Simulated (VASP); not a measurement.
# CoPd (R-3m) in VASP: notebook, part 2 of 2

VASP 6.6.1. Earlier steps stand in the parts before.

## 4. Single point, PBEsol (14.01 Å³/atom)

This run uses another cell than the first one, of 14.01 Å³/atom.

The input, INCAR:

```
PREC = Accurate ; ENCUT = 600
EDIFF = 1E-6 ; ISMEAR = -1
SIGMA = 0.1 ; LREAL = False
LASPH = True ; NELM = 120
ALGO = Normal ; ISIF = 2
LWAVE = False ; LCHARG = False
GGA = PS ; NBANDS = 16
GGA_COMPAT = False
```

The input, KPOINTS:

```
regular mesh
0
Gamma
  14 14 14
```

The input, POSCAR:

```
CoPd
1.0
    1.3636447405      0.7873006580      4.3504248018
   -1.3636447405      0.7873006580      4.3504248018
    0.0000000000     -1.5746013160      4.3504248018
Co Pd
1 1
Direct
    0.0000000000      0.0000000000      0.0000000000
    0.5000000000      0.5000000000      0.5000000000
```

Command:

```
cat potpaw_PBE.64/Co/POTCAR potpaw_PBE.64/Pd/POTCAR > POTCAR
mpirun -np 1 vasp_std > vasp.out
```

Wall time 11 min (1 thread of Intel Xeon 8259CL, shared host); peak memory 0.38 GiB.

The run converged. Its results:

- Free energy: -12.9644 eV
- Pressure: -20.2 GPa
- Band gap on the k mesh: zero (an odd number of electrons rules out a gap without spin polarisation)

Stress tensor (GPa, compression positive):
```
-19.82   0.00   0.00
  0.00 -19.82   0.00
  0.00   0.00 -20.97
```

Levels at points of the mesh, in eV from the Fermi level:
```
           k point  band 7  band 8  band 9  band 10  band 11  band 12
(0.00, 0.00, 0.00)   -1.63   -0.63   -0.63     0.16     0.16     0.63
(0.50, 0.00, 0.00)   -1.27   -0.61   -0.11     0.26     2.61     3.17
(0.50, 0.50, 0.00)    0.13    0.19    0.33     0.33     0.35     2.80
(0.50, 0.50, 0.50)   -1.32   -1.32   -1.05    -1.05    -0.33    -0.33
```

Caveat: the cell stands under tension; the PAW data sets were made with another functional, which shifts forces and pressure a little; the run has no spin polarisation. Spin polarisation is off, so any magnetic state and its effect on volume and gap are missing.

## 5. Single point, PBEsol, collinear spin, ferromagnetic start (16.84 Å³/atom)

This run uses another cell than the first one, of 16.84 Å³/atom.

The input, INCAR:

```
SYSTEM = CoPd
PREC     = Accurate       ! precision mode
ENCUT    = 600            ! plane-wave cutoff, eV
EDIFF    = 1E-6           ! SCF threshold, eV
ISMEAR   = -1             ! smearing method
SIGMA    = 0.1            ! smearing width, eV
LREAL    = .False.        ! projectors in reciprocal space
LASPH    = .True.         ! aspherical terms in the spheres
NELM     = 200            ! most SCF steps
ALGO     = Normal         ! electronic algorithm
ISIF     = 2              ! what is computed and relaxed
LWAVE    = .False.        ! write WAVECAR
LCHARG   = .True.         ! write CHGCAR
ISPIN    = 2              ! spin polarisation
MAGMOM   = 2 0            ! initial moments
LORBIT   = 11             ! projections on sites
LMAXMIX  = 4              ! l up to which the mixer works
GGA      = PS             ! functional
LELF     = .True.         ! ELF
LVHAR    = .True.       
NBANDS   = 20             ! bands
GGA_COMPAT= .False.
```

The input, KPOINTS:

```
Automatic mesh
0
Gamma
  14 14 14
  0 0 0
```

The input, POSCAR:

```
CoPd
1.0
    1.4498624416      0.8370784709      4.6254844371
   -1.4498624416      0.8370784709      4.6254844371
    0.0000000000     -1.6741569418      4.6254844371
Co Pd
1 1
Direct
    0.0000000000      0.0000000000      0.0000000000
    0.5000000000      0.5000000000      0.5000000000
```

Command:

```
cat potpaw_PBE.64/Co/POTCAR potpaw_PBE.64/Pd/POTCAR > POTCAR
mpirun -np 1 vasp_std > vasp.out
```

It took 11 min on 1 thread of Intel Xeon Platinum 8488C (Sapphire Rapids), shared host; peak memory 0.59 GiB.

It converged, with:

```yaml
Free_energy: -12.5407 eV
Pressure: -28.6 GPa
Net_moment: 2.28 μB per cell
Site_moments: Co +2.08; Pd +0.25 μB
Valence_electrons_inside_the_program's_atomic_spheres: Co 7.70; Pd 9.19
```

Levels at points of the mesh, in eV from the Fermi level:
Spin up:
| k point | band 7 | band 8 | band 9 | band 10 | band 11 | band 12 | band 13 | band 14 | band 15 | band 16 |
| --- | --- | --- | --- | --- | --- | --- | --- | --- | --- | --- |
| (0.00, 0.00, 0.00) | -2.48 | -1.76 | -1.76 | -0.90 | -0.90 | 0.59 | 4.71 | 16.48 | 17.65 | 17.65 |
| (0.50, 0.00, 0.00) | -2.19 | -1.66 | -1.47 | -0.32 | 1.37 | 2.39 | 6.31 | 7.57 | 11.17 | 12.67 |
| (0.50, 0.50, 0.00) | -1.25 | -0.96 | -0.78 | -0.30 | 0.34 | 2.47 | 4.26 | 7.46 | 11.09 | 11.71 |
| (0.50, 0.50, 0.50) | -2.32 | -2.32 | -2.01 | -2.01 | -1.24 | -1.24 | 11.46 | 12.83 | 17.04 | 18.97 |
Spin down:
```
           k point  band 6  band 7  band 8  band 9  band 10  band 11
(0.00, 0.00, 0.00)   -1.38   -1.03   -0.16   -0.16     0.54     0.54
(0.50, 0.00, 0.00)   -1.26   -0.66   -0.12    0.01     0.66     2.34
(0.50, 0.50, 0.00)   -0.14    0.32    0.35    0.54     0.57     0.70
(0.50, 0.50, 0.50)   -1.04   -1.04   -0.83   -0.41    -0.41     0.24
```

Caveat: the cell stands under tension; the PAW data sets were made with another functional, which shifts forces and pressure a little.

## 6. Single point, PBEsol, collinear spin, ferromagnetic start (11.59 Å³/atom)

This run uses another cell than the first one, of 11.59 Å³/atom.

The input, INCAR:

```
SYSTEM = CoPd
PREC = Accurate
ENCUT = 600
EDIFF = 1E-6
ISMEAR = -1
SIGMA = 0.1
LREAL = .False.
LASPH = .True.
NELM = 200
ALGO = Normal
ISIF = 2
LWAVE = .False.
LCHARG = .False.
ISPIN = 2
MAGMOM = 2 0
LORBIT = 11
LMAXMIX = 4
GGA = PS
NBANDS = 20
GGA_COMPAT = .False.
```

KPOINTS is that of step 5.

The input, POSCAR:

```
CoPd
1.0
    1.2799400024      0.7389737049      4.0833822518
   -1.2799400024      0.7389737049      4.0833822518
    0.0000000000     -1.4779474098      4.0833822518
Co Pd
1 1
Direct
    0.0000000000      0.0000000000      0.0000000000
    0.5000000000      0.5000000000      0.5000000000
```

Potentials or basis: VASP PAW PBE potentials, release 64 (Co, Pd).

Command:

```
cat potpaw_PBE.64/Co/POTCAR potpaw_PBE.64/Pd/POTCAR > POTCAR
mpirun -np 1 vasp_std > vasp.out
```

Run time: 8.9 min. Hardware: 1 thread of Intel Xeon Platinum 8259CL at 2.50GHz (Skylake/Cascade Lake), shared host; peak memory 0.44 GiB.

Results (log left out):

```yaml
Free_energy: -13.3479 eV
Pressure: 25.5 GPa
Net_moment: 2.06 μB per cell
Site_moments: Co +1.78; Pd +0.28 μB
Valence_electrons_inside_the_program's_atomic_spheres: Co 8.25; Pd 9.96
```

Stress tensor (GPa, compression positive):
```
24.90  0.00  0.00
 0.00 24.90  0.00
 0.00  0.00 26.59
```

Levels at points of the mesh, in eV from the Fermi level:
Spin up:
```csv
k point,band 8,band 9,band 10,band 11,band 12,band 13,band 14,band 15
"(0.00, 0.00, 0.00)",-1.75,-1.75,-0.64,-0.64,0.12,7.64,17.31,19.87
"(0.50, 0.00, 0.00)",-2.11,-0.88,-0.16,2.45,3.57,8.47,10.66,13.95
"(0.50, 0.50, 0.00)",-0.60,-0.33,-0.24,-0.10,2.71,7.12,11.07,13.77
"(0.50, 0.50, 0.50)",-2.54,-1.76,-1.76,-1.75,-1.75,14.32,17.24,18.05
```
Spin down:
```
           k point  band 5  band 6  band 7  band 8  band 9  band 10  band 11  band 12
(0.00, 0.00, 0.00)   -2.24   -2.24   -1.75   -0.31   -0.31     0.17     0.84     0.84
(0.50, 0.00, 0.00)   -2.40   -2.32   -1.31   -0.23    0.09     1.06     3.46     3.76
(0.50, 0.50, 0.00)   -1.79   -0.21    0.05    0.70    0.87     1.03     1.16     2.78
(0.50, 0.50, 0.50)   -3.67   -1.61   -1.52   -1.52   -0.82    -0.82     0.19     0.19
```

Caveat: the cell stands under pressure; the PAW data sets were made with another functional, which shifts forces and pressure a little.

## 7. Overview

| spin | cell | gap on the mesh (eV) | pressure (GPa) | moment (μB) |
| --- | --- | --- | --- | --- |
| off | a = 4.505 Å, angles 34.3°, 2 atoms | none | -8.3 | - |
| off | a = 4.567 Å, angles 34.3°, 2 atoms | none | -15.0 | - |
| off | a = 4.627 Å, angles 34.3°, 2 atoms | none | -20.2 | - |
| collinear, ferromagnetic start | a = 4.919 Å, angles 34.3°, 2 atoms | none | -28.6 | 2.28 |
| collinear, ferromagnetic start | a = 4.343 Å, angles 34.3°, 2 atoms | none | 25.5 | 2.06 |

Alike in all rows: task single point; level PBEsol; potentials or basis VASP PAW PBE potentials, release 64 (Co, Pd); k mesh 14 × 14 × 14; cutoff (eV) 600; smearing fermi-dirac 0.1 eV.

Caveats: the PAW data sets were made with another functional, which shifts forces and pressure a little; the cell stands under tension (at least some runs); the cell stands under pressure (at least some runs).

Total energies depend on the potentials used, so only differences within one code and one set of settings carry meaning.
